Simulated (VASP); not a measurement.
# MgAu: the relaxed cell at several levels

How close do the usual functionals, with and without dispersion, come to the cell of MgAu? The levels: PBEsol, LDA, PBE, r2SCAN and PBEsol + D3(BJ). The start is a cell from a database of measured crystal structures.

Method: PBEsol; plane waves and PAW (Mg, Au), in the first sound run; inputs show where later runs differ, in VASP 6.6.1.

### Step 1. The starting structure

Before any relaxation, the start is as follows. It takes space group Pm-3m (No. 221, cubic). Conventional cell: a = 3.270 Å, b = 3.270 Å, c = 3.270 Å, α = 90.00°, β = 90.00°, γ = 90.00°. Mg has 8 Au at 2.83 Å nearest. Nearest to Au lie 8 Mg at 2.83 Å. Farther neighbours are not listed.

### Step 2. Relaxation with PBEsol

The start need not lie at this functional's minimum. ISIF = 3 frees volume, shape and positions, and EDIFFG sets the threshold on forces and stress at which the search stops. PBEsol restores the gradient expansion of exchange and is tuned for the cells of solids.

Contents of INCAR:

```
SYSTEM = MgAu
PREC = Accurate
ENCUT = 520
EDIFF = 1E-06
NELM = 100
ISMEAR = -1
SIGMA = 0.05
LREAL = .FALSE.
ALGO = Normal
GGA = PS
NBANDS = 12
LASPH = .TRUE.
LORBIT = 11
LWAVE = .FALSE.
LCHARG = .FALSE.
KPAR = 2
IBRION = 2
NSW = 60
ISIF = 3
EDIFFG = -0.01
```

Contents of POSCAR:

```
MgAu
1.0
    3.2700000000      0.0000000000      0.0000000000
    0.0000000000      3.2700000000      0.0000000000
    0.0000000000      0.0000000000      3.2700000000
Mg Au
1 1
Direct
    0.5000000000      0.5000000000      0.5000000000
    0.0000000000      0.0000000000      0.0000000000
```

Contents of KPOINTS:

```
Automatic mesh
0
Gamma
6 6 6
0 0 0
```

The projector-augmented-wave data sets are Mg and Au (PBE family, release 64).

Run with:

```sh
$ mpirun -np 2 vasp_std
```

Output:

```text
[banner, memory and clock lines left out]
running    2 mpi-ranks, on    1 nodes
 distrk:  each k-point on    1 cores,    2 groups
 distr:  one band on    1 cores,    1 groups

 POSCAR found type information on POSCAR MgAu
 POSCAR found :  2 types and       2 ions
|                                                                             |
|               ----> ADVICE to this user running VASP <----                  |
|                                                                             |
|     You enforced a specific xc type in the INCAR file but a different       |
|     [... a line on the potential file left out ...]
|     I HOPE YOU KNOW WHAT YOU ARE DOING!                                     |
|                                                                             |

 LDA part: xc-table for (Slater+PW92), standard interpolation
 POSCAR, INCAR and KPOINTS ok, starting setup
 FFT: planning ... GRIDC
 FFT: planning ... GRID_SOFT
 FFT: planning ... GRID
 WAVECAR not read
 entering main loop
       N       E                     dE             d eps       ncg     rms          rms(c)
DAV:   1     0.542805529389E+02    0.54281E+02   -0.57550E+03   496   0.898E+02
DAV:   2    -0.648499403513E+01   -0.60766E+02   -0.57125E+02   524   0.184E+02
DAV:   3    -0.745128666955E+01   -0.96629E+00   -0.96380E+00   580   0.229E+01
DAV:   4    -0.745480909627E+01   -0.35224E-02   -0.35222E-02   548   0.167E+00
DAV:   5    -0.745484077054E+01   -0.31674E-04   -0.31675E-04   572   0.165E-01    0.577E+00
DAV:   6    -0.685828539735E+01    0.59656E+00   -0.29311E+00   500   0.143E+01    0.279E+00
DAV:   7    -0.683374689835E+01    0.24538E-01   -0.28621E-02   496   0.171E+00    0.153E+00
DAV:   8    -0.681971630236E+01    0.14031E-01   -0.66155E-03   544   0.572E-01    0.106E-01
DAV:   9    -0.681966455637E+01    0.51746E-04   -0.25515E-04   552   0.122E-01    0.448E-02
DAV:  10    -0.681966399090E+01    0.56547E-06   -0.60744E-06   540   0.238E-02
   1 F= -.68196640E+01 E0= -.68168710E+01  d E =-.681966E+01
 curvature:   0.00 expect dE= 0.000E+00 dE for cont linesearch  0.000E+00
 trial: gam= 0.00000 g(F)=  0.000E+00 g(S)=  0.257E-02 ort = 0.000E+00 (trialstep = 0.100E+01)
 search vector abs. value=  0.257E-02
 bond charge predicted
       N       E                     dE             d eps       ncg     rms          rms(c)
DAV:   1    -0.685214777356E+01   -0.32483E-01   -0.48255E-01   504   0.669E+00    0.111E+00
DAV:   2    -0.682074377710E+01    0.31404E-01   -0.14054E-01   504   0.328E+00    0.325E-01
DAV:   3    -0.682049736681E+01    0.24641E-03   -0.82175E-04   500   0.263E-01    0.193E-01
DAV:   4    -0.682038853883E+01    0.10883E-03   -0.31679E-04   532   0.856E-02    0.149E-02
DAV:   5    -0.682038989831E+01   -0.13595E-05   -0.76505E-06   528   0.209E-02    0.111E-02
DAV:   6    -0.682039109619E+01   -0.11979E-05   -0.80896E-07   296   0.705E-03    0.635E-04
DAV:   7    -0.682039112757E+01   -0.31381E-07   -0.80724E-08   256   0.222E-03
   2 F= -.68203911E+01 E0= -.68175288E+01  d E =-.727137E-03
 trial-energy change:   -0.000727  1 .order   -0.000702   -0.002572    0.001167
 step:   0.6963(harm=  0.6879)  dis= 0.00000  next Energy=    -6.820568 (dE=-0.904E-03)
 bond charge predicted
       N       E                     dE             d eps       ncg     rms          rms(c)
DAV:   1    -0.682347076947E+01   -0.30797E-02   -0.44441E-02   500   0.204E+00    0.344E-01
DAV:   2    -0.682060736220E+01    0.28634E-02   -0.12256E-02   496   0.978E-01    0.106E-01
DAV:   3    -0.682058212661E+01    0.25236E-04   -0.73750E-05   488   0.763E-02    0.660E-02
DAV:   4    -0.682056805669E+01    0.14070E-04   -0.28939E-05   516   0.259E-02    0.428E-03
DAV:   5    -0.682056804145E+01    0.15238E-07   -0.75228E-07   336   0.689E-03
   3 F= -.68205680E+01 E0= -.68177327E+01  d E =-.904051E-03
 curvature:  -0.34 expect dE=-0.754E-06 dE for cont linesearch -0.754E-06
 trial: gam= 0.00000 g(F)=  0.418E-65 g(S)=  0.219E-05 ort =-0.751E-04 (trialstep = 0.939E+00)
 search vector abs. value=  0.219E-05
 reached required accuracy - stopping structural energy minimisation
```

Wall time 10 s (2 MPI ranks of Intel Xeon Platinum 8488C (Sapphire Rapids), shared host); peak memory 0.26 GiB.

Lines that name or quote the potential files are left out of all logs, and their timing lines are given in words.

OUTCAR, selected parts (step 2):

```text
ion  position               nearest neighbor table
   1  0.500  0.500  0.500-   2 2.83   2 2.83   2 2.83   2 2.83   2 2.83   2 2.83   2 2.83   2 2.83

  LATTYP: Found a simple cubic cell.
 ALAT       =     3.2700000000

 Subroutine GETGRP returns: Found 48 space group operations
 (whereof 48 operations were pure point group operations)

The static configuration has the point symmetry O_h .

 Found     20 irreducible k-points:

   k-points           NKPTS =     20   k-points in BZ     NKDIM =     20   number of bands    NBANDS=     12

   dimension x,y,z NGX =    24 NGY =   24 NGZ =   24
   dimension x,y,z NGXF=    48 NGYF=   48 NGZF=   48

   ENCUT  =  520.0 eV  38.22 Ry    6.18 a.u.   6.08  6.08  6.08*2*pi/ulx,y,z

   NELECT =      13.0000    total number of electrons

 k-points in reciprocal lattice and weights: Automatic mesh
   0.00000000  0.00000000  0.00000000       0.005
   0.16666667  0.00000000  0.00000000       0.028
   0.33333333  0.00000000  0.00000000       0.028
   0.50000000  0.00000000  0.00000000       0.014
   0.16666667  0.16666667  0.00000000       0.056
   0.33333333  0.16666667  0.00000000       0.111
   0.50000000  0.16666667  0.00000000       0.056
   0.33333333  0.33333333  0.00000000       0.056
   0.50000000  0.33333333  0.00000000       0.056
[...]
0.50000000  0.50000000  0.33333333       0.028
   0.50000000  0.50000000  0.50000000       0.005

 average (electrostatic) potential at core
       1 -34.4678       2 -67.2689

 E-fermi :   6.7767

 k-point     1 :       0.0000    0.0000    0.0000
  band No.  band energies     occupation
    ...
      2       0.9301      2.00000
      3       0.9301      2.00000
      4       2.7032      2.00000
      5       2.7032      2.00000
      6       2.7032      2.00000
      7      12.1446      0.00000
      8      12.1446      0.00000
      9      12.1446      0.00000
     10      15.6552      0.00000
     11      15.6552      0.00000
    ...

 k-point     2 :       0.1667    0.0000    0.0000
  band No.  band energies     occupation
    ...
      2       0.9990      2.00000
      3       1.1367      2.00000
      4       2.5111      2.00000
      5       2.5111      2.00000
      6       2.7254      2.00000
      7       9.4960      0.00000
      8      12.7304      0.00000
      9      12.7304      0.00000
     10      15.2833      0.00000
     11      16.4837      0.00000
    ...

 k-point     3 :       0.3333    0.0000    0.0000
  band No.  band energies     occupation
    ...
      3       1.7107      2.00000
      4       2.1626      2.00000
      5       2.1626      2.00000
      6       2.7701      2.00000
      7       6.1641      1.99999
      8      14.1581      0.00000
      9      14.1581      0.00000
     10      14.5646      0.00000
     11      17.2500      0.00000
     12      20.0042      0.00000

  Total        0.0055045      0.0055045      0.0055045      0.0000000      0.0000000     -0.0000000
  in kB        0.2546320      0.2546320      0.2546320      0.0000000      0.0000000     -0.0000000
  external PRESSURE =       0.2546320 kB  Pullay stress =       0.0000000 kB

  energy-cutoff  :      520.00
  volume of cell :       34.63
      direct lattice vectors                 reciprocal lattice vectors
     3.259646765  0.000000000 -0.000000000     0.306781707 -0.000000000  0.000000000
     0.000000000  3.259646765  0.000000000    -0.000000000  0.306781707  0.000000000
    -0.000000000 -0.000000000  3.259646765     0.000000000 -0.000000000  0.306781707

 POSITION                                       TOTAL-FORCE (eV/Angst)
 -----------------------------------------------------------------------------------
      1.62982      1.62982      1.62982         0.000000      0.000000      0.000000
      0.00000      0.00000      0.00000        -0.000000     -0.000000      0.000000
 -----------------------------------------------------------------------------------
    total drift:                                0.000000      0.000000      0.000000

  FREE ENERGIE OF THE ION-ELECTRON SYSTEM (eV)
  ---------------------------------------------------
  free  energy   TOTEN  =        -6.8205680415 eV

  energy  without entropy=       -6.8148973700  energy(sigma->0) =       -6.81773271

 reached required accuracy - stopping structural energy minimisation

 total charge
# of ion       s       p       d       tot
------------------------------------------
    1        0.179   0.152   0.032   0.363
    2        0.706   0.346   8.679   9.730
--------------------------------------------------
tot          0.885   0.498   8.711  10.093

[... 3 further parts left out ...]
```

CONTCAR:

```
MgAu
   1.00000000000000
     3.2596467652741214    0.0000000000000000   -0.0000000000000000
     0.0000000000000000    3.2596467652741214    0.0000000000000000
    -0.0000000000000000   -0.0000000000000000    3.2596467652741214
  Mg              Au
     1     1
Direct
     0.5000000000000000    0.5000000000000000    0.5000000000000000
     0.0000000000000000    0.0000000000000000    0.0000000000000000
```

This run has no spin polarisation. Its electron count is odd, so without a moment it is a metal by construction. The k-mesh is coarse for a metal. The PAW data sets were made with PBE, which is usual practice but a small mismatch for other functionals. The run keeps the 48 symmetry operations of its start, so it cannot find a distortion of lower symmetry.

The steps of the relaxation:

```
step  energy less that of the first step (eV)  largest force (eV/Å)  pressure (GPa)  volume (Å³)
   1                                   0.0000                0.0000           -0.86        34.97
   2                                  -0.0007                0.0000            0.40        34.49
   3                                  -0.0009                0.0000            0.03        34.63
```

```
conventional cell, symmetrised  before  after  change
                         a (Å)   3.270  3.260  -0.3 %
                         b (Å)   3.270  3.260  -0.3 %
                         c (Å)   3.270  3.260  -0.3 %
              volume (Å³/atom)   17.48  17.32  -0.9 %
```

Final coordinates:

```cif
data_structure
_symmetry_space_group_name_H-M 'P 1'
_symmetry_Int_Tables_number 1
_cell_length_a 3.2596
_cell_length_b 3.2596
_cell_length_c 3.2596
_cell_angle_alpha 90.000
_cell_angle_beta 90.000
_cell_angle_gamma 90.000
_cell_volume 34.63
loop_
_atom_site_label
_atom_site_type_symbol
_atom_site_fract_x
_atom_site_fract_y
_atom_site_fract_z
_atom_site_occupancy
Mg1 Mg 0.50000 0.50000 0.50000 1
Au2 Au 0.00000 0.00000 0.00000 1
```

This step gave:

| Item | Value |
| --- | --- |
| electrons | 13 |
| bands | 12 |
| irreducible k-points | 20 |
| symmetry operations | 48 |
| free energy (TOTEN) | -6.821 eV |
| energy at zero smearing | -6.818 eV |
| Fermi energy | 6.777 eV |
| pressure | 0.02546 GPa |
| metallic | yes |
| SCF cycles over all ionic steps | 22 |

It ends with forces that vanish by symmetry and a pressure of 0.03 GPa. The volume lies -0.9 % from that of the database's start, which holds the thermal and zero-point expansion of its experiment. The conventional cell has a = 3.260 Å.

### Step 3. Relaxation with LDA

This step: LDA; plane waves and PAW (Mg, Au) (VASP 6.6.1).

LDA, the lowest rung, knows the local density alone.

Edit INCAR of step 2 so:

```diff
@@ -9,3 +9,3 @@
 ALGO = Normal
-GGA = PS
+GGA = CA
 NBANDS = 12
```

POSCAR is that of step 2.

KPOINTS is that of step 2.

Run with:

```sh
$ mpirun -np 2 vasp_std
```

Output:

```text
[banner, memory and clock lines left out]
running    2 mpi-ranks, on    1 nodes
 distrk:  each k-point on    1 cores,    2 groups
 distr:  one band on    1 cores,    1 groups

 POSCAR found type information on POSCAR MgAu
 POSCAR found :  2 types and       2 ions
 [... a notice as in an earlier step ...]

 LDA part: xc-table for (Slater(with rela. corr.)+CA(PZ))
 , standard interpolation
 POSCAR, INCAR and KPOINTS ok, starting setup
 FFT: planning ... GRIDC
 FFT: planning ... GRID_SOFT
 FFT: planning ... GRID
 WAVECAR not read
 entering main loop
       N       E                     dE             d eps       ncg     rms          rms(c)
DAV:   1     0.535595407958E+02    0.53560E+02   -0.57432E+03   496   0.898E+02
DAV:   2    -0.727768042607E+01   -0.60837E+02   -0.57087E+02   524   0.184E+02
DAV:   3    -0.825975846207E+01   -0.98208E+00   -0.97954E+00   580   0.231E+01
DAV:   4    -0.826330925202E+01   -0.35508E-02   -0.35505E-02   544   0.168E+00
DAV:   5    -0.826334057232E+01   -0.31320E-04   -0.31321E-04   572   0.164E-01    0.632E+00
DAV:   6    -0.752352849990E+01    0.73981E+00   -0.37814E+00   504   0.162E+01    0.251E+00
DAV:   7    -0.749437325737E+01    0.29155E-01   -0.41953E-02   496   0.209E+00    0.135E+00
DAV:   8    -0.747850232682E+01    0.15871E-01   -0.81488E-03   544   0.584E-01    0.134E-01
DAV:   9    -0.747839018561E+01    0.11214E-03   -0.36717E-04   564   0.145E-01    0.584E-02
DAV:  10    -0.747838240220E+01    0.77834E-05   -0.10377E-05   532   0.270E-02    0.527E-03
DAV:  11    -0.747838230426E+01    0.97947E-07   -0.12054E-07   324   0.291E-03
   1 F= -.74783823E+01 E0= -.74755894E+01  d E =-.747838E+01
 curvature:   0.00 expect dE= 0.000E+00 dE for cont linesearch  0.000E+00
 trial: gam= 0.00000 g(F)=  0.000E+00 g(S)=  0.464E-01 ort = 0.000E+00 (trialstep = 0.100E+01)
 search vector abs. value=  0.464E-01
 bond charge predicted
       N       E                     dE             d eps       ncg     rms          rms(c)
DAV:   1    -0.808808541160E+01   -0.60970E+00   -0.88794E+00   496   0.286E+01    0.459E+00
DAV:   2    -0.749848839127E+01    0.58960E+00   -0.29175E+00   500   0.147E+01    0.107E+00
DAV:   3    -0.749258059276E+01    0.59078E-02   -0.21407E-02   484   0.142E+00    0.557E-01
DAV:   4    -0.749036456359E+01    0.22160E-02   -0.60258E-03   516   0.378E-01    0.779E-02
DAV:   5    -0.749040655385E+01   -0.41990E-04   -0.16305E-04   524   0.981E-02    0.547E-02
DAV:   6    -0.749043886675E+01   -0.32313E-04   -0.20793E-05   508   0.324E-02    0.358E-03
DAV:   7    -0.749043926536E+01   -0.39860E-06   -0.11812E-06   304   0.857E-03
   2 F= -.74904393E+01 E0= -.74870760E+01  d E =-.120570E-01
 trial-energy change:   -0.012057  1 .order   -0.010889   -0.046430    0.024652
 step:   0.6748(harm=  0.6532)  dis= 0.00000  next Energy=    -7.494407 (dE=-0.160E-01)
 bond charge predicted
       N       E                     dE             d eps       ncg     rms          rms(c)
DAV:   1    -0.755497983399E+01   -0.64541E-01   -0.93975E-01   500   0.942E+00    0.156E+00
DAV:   2    -0.749525658178E+01    0.59723E-01   -0.24483E-01   496   0.444E+00    0.491E-01
DAV:   3    -0.749471992368E+01    0.53666E-03   -0.16419E-03   488   0.352E-01    0.313E-01
DAV:   4    -0.749447159165E+01    0.24833E-03   -0.60627E-04   516   0.118E-01    0.214E-02
DAV:   5    -0.749447206700E+01   -0.47534E-06   -0.17856E-05   520   0.340E-02    0.137E-02
DAV:   6    -0.749447256739E+01   -0.50039E-06   -0.22709E-06   484   0.104E-02
   3 F= -.74944726E+01 E0= -.74914022E+01  d E =-.160903E-01
 curvature:  -0.33 expect dE=-0.437E-06 dE for cont linesearch -0.437E-06
 trial: gam= 0.00000 g(F)=  0.223E-65 g(S)=  0.134E-05 ort =-0.250E-03 (trialstep = 0.935E+00)
 search vector abs. value=  0.134E-05
 reached required accuracy - stopping structural energy minimisation
```

The job ended after 9.4 s (2 MPI ranks; peak memory 0.25 GiB).

Parts of OUTCAR (step 3):

```text
The static configuration has the point symmetry O_h .

 Found     20 irreducible k-points:

   NELECT =      13.0000    total number of electrons

 E-fermi :   6.9571

 k-point     1 :       0.0000    0.0000    0.0000
  band No.  band energies     occupation
    ...
      2       0.9353      2.00000
      3       0.9353      2.00000
      4       2.8151      2.00000
      5       2.8151      2.00000
      6       2.8151      2.00000
      7      12.3798      0.00000
      8      12.3798      0.00000
      9      12.3798      0.00000
     10      16.0256      0.00000
     11      16.0256      0.00000
    ...

 k-point     2 :       0.1667    0.0000    0.0000
  band No.  band energies     occupation
    ...
      2       1.0077      2.00000
      3       1.1539      2.00000
      4       2.6111      2.00000
      5       2.6111      2.00000
      6       2.8390      2.00000
      7       9.7308      0.00000
      8      12.9802      0.00000
      9      12.9802      0.00000
     10      15.6090      0.00000
     11      16.8933      0.00000
    ...

  Total        0.0043079      0.0043079      0.0043079      0.0000000      0.0000000      0.0000000
  in kB        0.2053212      0.2053212      0.2053212      0.0000000      0.0000000      0.0000000
  external PRESSURE =       0.2053212 kB  Pullay stress =       0.0000000 kB

  energy-cutoff  :      520.00
  volume of cell :       33.62
      direct lattice vectors                 reciprocal lattice vectors
     3.227364016  0.000000000 -0.000000000     0.309850390  0.000000000 -0.000000000
    -0.000000000  3.227364016 -0.000000000    -0.000000000  0.309850390 -0.000000000
     0.000000000  0.000000000  3.227364016     0.000000000  0.000000000  0.309850390

 POSITION                                       TOTAL-FORCE (eV/Angst)
 -----------------------------------------------------------------------------------
      1.61368      1.61368      1.61368        -0.000000     -0.000000     -0.000000
      0.00000      0.00000      0.00000         0.000000      0.000000      0.000000
 -----------------------------------------------------------------------------------
    total drift:                                0.000000      0.000000      0.000000

  FREE ENERGIE OF THE ION-ELECTRON SYSTEM (eV)
  ---------------------------------------------------
  free  energy   TOTEN  =        -7.4944725674 eV

  energy  without entropy=       -7.4883318415  energy(sigma->0) =       -7.49140220

 total charge
# of ion       s       p       d       tot
------------------------------------------
    1        0.186   0.162   0.036   0.384
    2        0.715   0.361   8.680   9.756
--------------------------------------------------
tot          0.901   0.524   8.716  10.140

[... 8 parts as in an earlier step ...]

[... 5 further parts left out ...]
```

The PAW data sets were made with PBE, though LDA sets exist; this is a small mismatch.

The steps of the relaxation:

```
step  energy less that of the first step (eV)  largest force (eV/Å)  pressure (GPa)  volume (Å³)
   1                                   0.0000                0.0000           -3.67        34.97
   2                                  -0.0121                0.0000            2.07        32.98
   3                                  -0.0161                0.0000            0.02        33.62
```

```
conventional cell, symmetrised  before  after  change
                         a (Å)   3.270  3.227  -1.3 %
                         b (Å)   3.270  3.227  -1.3 %
                         c (Å)   3.270  3.227  -1.3 %
              volume (Å³/atom)   17.48  16.81  -3.9 %
```

Final coordinates:

```xyz
2
Lattice="3.2274 0.0000 0.0000 0.0000 3.2274 0.0000 0.0000 0.0000 3.2274" Properties=species:S:1:pos:R:3 pbc="T T T"
Mg    1.6137    1.6137    1.6137
Au    0.0000    0.0000    0.0000
```

This step gave:

```yaml
free_energy_toten: -7.494 eV
energy_at_zero_smearing: -7.491 eV
fermi_energy: 6.957 eV
pressure: 0.02053 GPa
scf_cycles_over_all_ionic_steps: 24
```

It ends at 16.81 Å³/atom, -3.9 % from the start, with 0.02 GPa left. The conventional cell has a = 3.227 Å.

(Part 1 of 2 ends here.)

[Lines on the potential files, build, host, timing and source positions are cut from VASP's logs without a mark.]

[Logs are printed without paths, hosts, clocks, repeated set-up lines and the standing remarks that a program may print on its own settings, such as how far it seeks lower states.]

[Hosts, paths, dates, database ids (printed as entryN), source tags and the programs' standing remarks are cut or masked in the printed files.]

[A measured line is paired with the nearest computed mode of its activity, which favours agreement.]

[In band tables of VASP the shares of atoms and orbitals are scaled to a sum of 1 inside the atoms' spheres.]
